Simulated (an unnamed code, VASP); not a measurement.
**InSe: VASP beside the unnamed code**

Aim: how closely do two programs agree when they are given the same cell, functional and k mesh? The cell comes out of the VASP series on this material, whose earlier steps may have relaxed, scaled or displaced it; both programs get it as it stands.

Method: plane waves, with VASP 6.6.1 beside it; relaxation of cell and atoms at LDA, in the unnamed code.

### 1. The starting structure

The structure is trigonal, space group R3m (No. 160). Conventional cell: a = 3.978 Å, b = 3.978 Å, c = 24.382 Å, α = 90.00°, β = 90.00°, γ = 120.00°. Nearest to In lie 3 Se at 2.62 Å and 1 In at 2.74 Å. Nearest to Se lie 3 In at 2.62 Å. Se has 3 In at 2.62 Å nearest. Farther neighbours and most contacts between anions are not listed.

As a file:

```xyz
4
Lattice="1.9890 1.1484 8.1274 -1.9890 1.1484 8.1274 0.0000 -2.2967 8.1274" Properties=species:S:1:pos:R:3 pbc="T T T"
In    0.0000    0.0000   21.6419
In    0.0000    0.0000    0.0042
Se    0.0000    0.0000    4.1206
Se    0.0000    0.0000    9.3998
```

### 2. VASP: relaxation of cell and atoms, LDA

The relaxed volume is the usual yardstick between codes: its relative difference is about their pressure difference at one cell divided by the bulk modulus.

Lines of VASP's logs that name or quote its potential files are left out.

Input file INCAR:

```
SYSTEM = InSe
PREC = Accurate
ENCUT = 450
EDIFF = 1E-06
NELM = 100
ISMEAR = 0
SIGMA = 0.03
LREAL = .FALSE.
ALGO = Normal
GGA = CA
NBANDS = 25
LORBIT = 11
LWAVE = .FALSE.
LCHARG = .FALSE.
KPAR = 8
IBRION = 2
NSW = 50
ISIF = 3
EDIFFG = -0.006
```

Input file POSCAR:

```
InSe
1.0
    1.9890253529      1.1483643229      8.1274262919
   -1.9890253529      1.1483643229      8.1274262919
    0.0000000000     -2.2967286459      8.1274262919
In Se
2 2
Direct
    0.8876072909      0.8876072909      0.8876072909
    0.0001739159      0.0001739159      0.0001739159
    0.1689998719      0.1689998719      0.1689998719
    0.3855189214      0.3855189214      0.3855189214
```

Input file KPOINTS:

```
Automatic mesh
0
Gamma
6 6 6
0 0 0
```

The projector-augmented-wave data sets are In_d and Se (LDA family, release 64).

Run with:

```console
mpirun -np 8 vasp_std
```

Numbers of over 12 decimals in the logs are rounded to 6 here.

Log:

```text
[banner, memory and clock lines left out]
running    8 mpi-ranks, on    1 nodes
 distrk:  each k-point on    1 cores,    8 groups
 distr:  one band on    1 cores,    1 groups

 POSCAR found type information on POSCAR InSe
 POSCAR found :  2 types and       4 ions
|                                                                             |
|           W    W    AA    RRRRR   N    N  II  N    N   GGGG   !!!           |
|           W    W   A  A   R    R  NN   N  II  NN   N  G    G  !!!           |
|           W    W  A    A  R    R  N N  N  II  N N  N  G       !!!           |
|           W WW W  AAAAAA  RRRRR   N  N N  II  N  N N  G  GGG   !            |
|           WW  WW  A    A  R   R   N   NN  II  N   NN  G    G                |
|           W    W  A    A  R    R  N    N  II  N    N   GGGG   !!!           |
|                                                                             |
|     For optimal performance we recommend to set                             |
|       NCORE = 2 up to number-of-cores-per-socket                            |
|     NCORE specifies how many cores store one orbital (NPAR=cpu/NCORE).      |
|     This setting can greatly improve the performance of VASP for DFT.       |
|     The default, NCORE=1 might be grossly inefficient on modern             |
|     multi-core architectures or massively parallel machines. Do your        |
|     Unfortunately you need to use the default for GW and RPA                |
|     calculations (for HF NCORE is supported but not extensively tested      |
|     yet).                                                                   |
|                                                                             |

 LDA part: xc-table for (Slater(with rela. corr.)+CA(PZ))
 , standard interpolation
 POSCAR, INCAR and KPOINTS ok, starting setup
 FFT: planning ... GRIDC
 FFT: planning ... GRID_SOFT
 FFT: planning ... GRID
 WAVECAR not read
 entering main loop
       N       E                     dE             d eps       ncg     rms          rms(c)
DAV:   1     0.317443110413E+03    0.31744E+03   -0.16140E+04  1600   0.153E+03
DAV:   2     0.190669046913E+02   -0.29838E+03   -0.29212E+03  1641   0.380E+02
DAV:   3    -0.156494662382E+02   -0.34716E+02   -0.33977E+02  2082   0.145E+02
DAV:   4    -0.171023204705E+02   -0.14529E+01   -0.14502E+01  1854   0.316E+01
DAV:   5    -0.171650358054E+02   -0.62715E-01   -0.62707E-01  2598   0.608E+00    0.714E+00
DAV:   6    -0.167149763451E+02    0.45006E+00   -0.93418E-01  2163   0.159E+01    0.436E+00
DAV:   7    -0.166714298185E+02    0.43547E-01   -0.34535E-01  2141   0.432E+00    0.109E+00
DAV:   8    -0.166658312254E+02    0.55986E-02   -0.29291E-02  2453   0.200E+00    0.588E-01
DAV:   9    -0.166649965688E+02    0.83466E-03   -0.46704E-03  1885   0.445E-01    0.141E-01
DAV:  10    -0.166650091539E+02   -0.12585E-04   -0.29059E-04  2519   0.136E-01    0.808E-02
DAV:  11    -0.166650211830E+02   -0.12029E-04   -0.58999E-05  2152   0.832E-02    0.187E-02
DAV:  12    -0.166650175700E+02    0.36130E-05   -0.10979E-05  2346   0.369E-02    0.126E-02
DAV:  13    -0.166650178895E+02   -0.31950E-06   -0.16748E-06  1293   0.856E-03
   1 F= -.16665018E+02 E0= -.16665018E+02  d E =-.166650E+02
 curvature:   0.00 expect dE= 0.000E+00 dE for cont linesearch  0.000E+00
 trial: gam= 0.00000 g(F)=  0.194E-05 g(S)=  0.417E-04 ort = 0.000E+00 (trialstep = 0.100E+01)
 search vector abs. value=  0.436E-04
 bond charge predicted
       N       E                     dE             d eps       ncg     rms          rms(c)
DAV:   1    -0.166655261475E+02   -0.50858E-03   -0.13574E-02  2031   0.193E+00    0.142E-01
DAV:   2    -0.166650880503E+02    0.43810E-03   -0.10881E-03  2044   0.617E-01    0.507E-02
DAV:   3    -0.166650166864E+02    0.71364E-04   -0.25529E-04  2092   0.276E-01    0.197E-02
DAV:   4    -0.166650155194E+02    0.11670E-05   -0.17181E-05  1681   0.300E-02    0.133E-02
DAV:   5    -0.166650142457E+02    0.12737E-05   -0.78830E-07  1060   0.161E-02    0.718E-03
DAV:   6    -0.166650138633E+02    0.38240E-06   -0.14519E-06  1303   0.106E-02
   2 F= -.16665014E+02 E0= -.16665014E+02  d E =0.402620E-05
 trial-energy change:    0.000004  1 .order   -0.000004   -0.000044    0.000037
 step:   0.4075(harm=  0.5440)  dis= 0.00007  next Energy=   -16.665026 (dE=-0.838E-05)
 bond charge predicted
       N       E                     dE             d eps       ncg     rms          rms(c)
DAV:   1    -0.166652044834E+02   -0.19024E-03   -0.47993E-03  2031   0.114E+00    0.859E-02
DAV:   2    -0.166650506544E+02    0.15383E-03   -0.38516E-04  2028   0.370E-01    0.307E-02
DAV:   3    -0.166650256599E+02    0.24995E-04   -0.89738E-05  2082   0.165E-01    0.104E-02
DAV:   4    -0.166650252479E+02    0.41193E-06   -0.59653E-06  1645   0.178E-02
   3 F= -.16665025E+02 E0= -.16665025E+02  d E =-.735837E-05
 curvature:  -0.25 expect dE=-0.392E-07 dE for cont linesearch -0.129E-07
 trial: gam=-0.03092 g(F)=  0.912E-07 g(S)=  0.671E-07 ort = 0.151E-05 (trialstep = 0.882E+00)
 search vector abs. value=  0.107E-06
 reached required accuracy - stopping structural energy minimisation
```

Hardware: 8 MPI ranks of AMD EPYC 7R43 (Zen 3), shared host.

From OUTCAR (step 2):

```text
ion  position               nearest neighbor table
   1  0.888  0.888  0.888-   3 2.62   3 2.62   3 2.62   2 2.74
   2  0.000  0.000  0.000-   4 2.62   4 2.62   4 2.62   1 2.74
   3  0.169  0.169  0.169-   1 2.62   1 2.62   1 2.62
   4  0.386  0.386  0.386-   2 2.62   2 2.62   2 2.62

  LATTYP: Found a trigonal (rhomboedric) cell.
 ALAT       =     8.4457101894
 COS(alpha) =     0.8890727405

 Subroutine GETGRP returns: Found  6 space group operations
 (whereof  6 operations were pure point group operations)

The static configuration has the point symmetry C_3v.

 Found     32 irreducible k-points:

   k-points           NKPTS =     32   k-points in BZ     NKDIM =     32   number of bands    NBANDS=     25

   dimension x,y,z NGX =    60 NGY =   60 NGZ =   60
   dimension x,y,z NGXF=   120 NGYF=  120 NGZF=  120

   ENCUT  =  450.0 eV  33.07 Ry    5.75 a.u.  14.61 14.61 14.61*2*pi/ulx,y,z

   NELECT =      38.0000    total number of electrons

 k-points in reciprocal lattice and weights: Automatic mesh
   0.00000000  0.00000000  0.00000000       0.005
   0.16666667  0.00000000  0.00000000       0.028
   0.33333333  0.00000000  0.00000000       0.028
   0.50000000  0.00000000 -0.00000000       0.014
   0.16666667  0.16666667  0.00000000       0.028
   0.33333333  0.16666667 -0.00000000       0.056
   0.50000000  0.16666667  0.00000000       0.056
  -0.33333333  0.16666667 -0.00000000       0.056
  -0.16666667  0.16666667  0.00000000       0.028
[...]
-0.33333333  0.50000000  0.33333333       0.028
   0.50000000  0.50000000  0.50000000       0.005

 average (electrostatic) potential at core
       1 -96.2444       2 -96.2473       3 -59.9136       4 -59.9157

 E-fermi :   4.6193

 k-point     1 :       0.0000    0.0000    0.0000
  band No.  band energies     occupation
    ...
     15       2.7172      2.00000
     16       3.0451      2.00000
     17       3.0451      2.00000
     18       3.2188      2.00000
     19       3.2188      2.00000
     20       6.2177      0.00000
     21       6.4332      0.00000
     22       8.6894      0.00000
     23       8.6894      0.00000
     24       9.5228      0.00000
    ...

 k-point     2 :       0.1667    0.0000    0.0000
  band No.  band energies     occupation
    ...
     15       1.5475      2.00000
     16       2.6279      2.00000
     17       2.6998      2.00000
     18       2.9364      2.00000
     19       3.3296      2.00000
     20       6.5712      0.00000
     21       7.0413      0.00000
     22       8.0779      0.00000
     23       8.8587      0.00000
     24       8.9349      0.00000
    ...

 k-point     3 :       0.3333    0.0000    0.0000
  band No.  band energies     occupation
    ...
     15       0.3363      2.00000
     16       2.1715      2.00000
     17       2.3617      2.00000
     18       2.4097      2.00000
     19       3.1431      2.00000
     20       5.7753      0.00000
     21       6.4578      0.00000
     22       8.0910      0.00000
     23       8.6567      0.00000
     24       9.1592      0.00000
    ...

  Total        0.0016248      0.0016248      0.0005302     -0.0000000     -0.0000000      0.0000000
  in kB        0.0233599      0.0233599      0.0076227     -0.0000000     -0.0000000      0.0000000
  external PRESSURE =       0.0181142 kB  Pullay stress =       0.0000000 kB

  energy-cutoff  :      450.00
  volume of cell :      111.44
      direct lattice vectors                 reciprocal lattice vectors
     1.989372976  1.148565023  8.128641887     0.251335474  0.145108604  0.041007260
    -1.989372976  1.148565023  8.128641887    -0.251335474  0.145108604  0.041007260
    -0.000000000 -2.297130047  8.128641887     0.000000000 -0.290217207  0.041007260

 POSITION                                       TOTAL-FORCE (eV/Angst)
 -----------------------------------------------------------------------------------
     -0.00000     -0.00000     21.64518        -0.000000     -0.000000      0.000880
     -0.00000     -0.00000      0.00420         0.000000      0.000000     -0.000380
     -0.00000     -0.00000      4.12114        -0.000000     -0.000000      0.000401
     -0.00000     -0.00000      9.40131         0.000000      0.000000     -0.000900
 -----------------------------------------------------------------------------------
    total drift:                                0.000000      0.000000     -0.000025

  FREE ENERGIE OF THE ION-ELECTRON SYSTEM (eV)
  ---------------------------------------------------
  free  energy   TOTEN  =       -16.6650252479 eV

  energy  without entropy=      -16.6650252416  energy(sigma->0) =      -16.66502524

 reached required accuracy - stopping structural energy minimisation

 total charge
# of ion       s       p       d       tot
------------------------------------------
    1        0.875   0.706   9.884  11.466
    2        0.876   0.704   9.884  11.464
    3        1.479   2.335   0.026   3.839
    4        1.479   2.334   0.025   3.838
--------------------------------------------------
tot          4.709   6.078  19.819  30.607

[... 3 further parts left out ...]
```

CONTCAR:

```
InSe
   1.00000000000000
     1.9893729762029697    1.1485650233075415    8.1286418865549166
    -1.9893729762029697    1.1485650233075415    8.1286418865549166
    -0.0000000000000000   -2.2971300467151150    8.1286418865549184
  In              Se
     2     2
Direct
     0.8876094097478671    0.8876094097478671    0.8876094097478671
     0.0001722029597920    0.0001722029597920    0.0001722029597920
     0.1689966129271200    0.1689966129271200    0.1689966129271200
     0.3855217744652187    0.3855217744652187    0.3855217744652187
```

(Continued in part 2 of 2.)

[Lines on the potential files, build, host, timing and source positions are cut from VASP's logs without a mark.]

[Logs are printed without paths, hosts, clocks, repeated set-up lines and the standing remarks that a program may print on its own settings, such as how far it seeks lower states.]

[Hosts, paths, dates, database ids (printed as entryN), source tags and the programs' standing remarks are cut or masked in the printed files.]
